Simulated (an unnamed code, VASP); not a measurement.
One calculation of AgB2, two programs

```
CELL_PARAMETERS angstrom
3.00000 0.00000 0.00000
-1.50000 2.59808 0.00000
0.00000 0.00000 3.24000
ATOMIC_POSITIONS crystal
Ag 0.00000 0.00000 0.00000
B 0.66667 0.33333 0.50000
B 0.33333 0.66667 0.50000
```

Alike in both runs: task relaxation of cell and atoms; functional PBE; k mesh 10 × 10 × 8; occupations fermi-dirac, width 0.05 eV; no spin polarisation.

|  | VASP | unnamed code |
| --- | --- | --- |
| version | VASP 6.6.1 | unnamed code |
| potentials or method | VASP PAW PBE potentials, release 64 (Ag, B) | unnamed-code PAW |
| plane-wave cutoff (eV) | 600 | 420 |
| valence electrons in the cell | 17 | 25 |

VASP gave:

* gap on the k mesh at the Fermi level, each at its own relaxed structure (eV): none
* relaxed volume (Å³/atom): 10.72
* relaxed cell length with the largest relative difference (Å): 4.077
* energy change over the relaxation (meV/atom): -435

**Question.** What did the unnamed code give for the same quantities?

**Answer.** gap on the k mesh at the Fermi level, each at its own relaxed structure (eV): none; relaxed volume (Å³/atom): 10.73; relaxed cell length with the largest relative difference (Å): 4.081; energy change over the relaxation (meV/atom): -438.

A gap of «none» marks a metal or a gap that the smearing closes. The two sets of potentials don't hold the same shells in valence.

Caveats: the volume moved by over 15 %; the plane-wave basis is chosen anew once the cell has moved, so the energies of steps on either side of that aren't comparable (unnamed code). PBE usually gives volumes a little too large and moduli too small. Zero-point motion and thermal expansion aren't in these numbers.

Run times:

- unnamed code: 18 s of wall time on 2 threads of an Arm Neoverse V1, started by `dft run input.yaml --threads 2 --pin off --max-ram 5632MiB --backend cpu --events-out ev --progress --plain --runs-dir out`.

Each run was timed once on a host shared with other jobs, which can slow it. The unnamed code's time covers its whole relaxation, of 14 steps. The unnamed code was a development build.
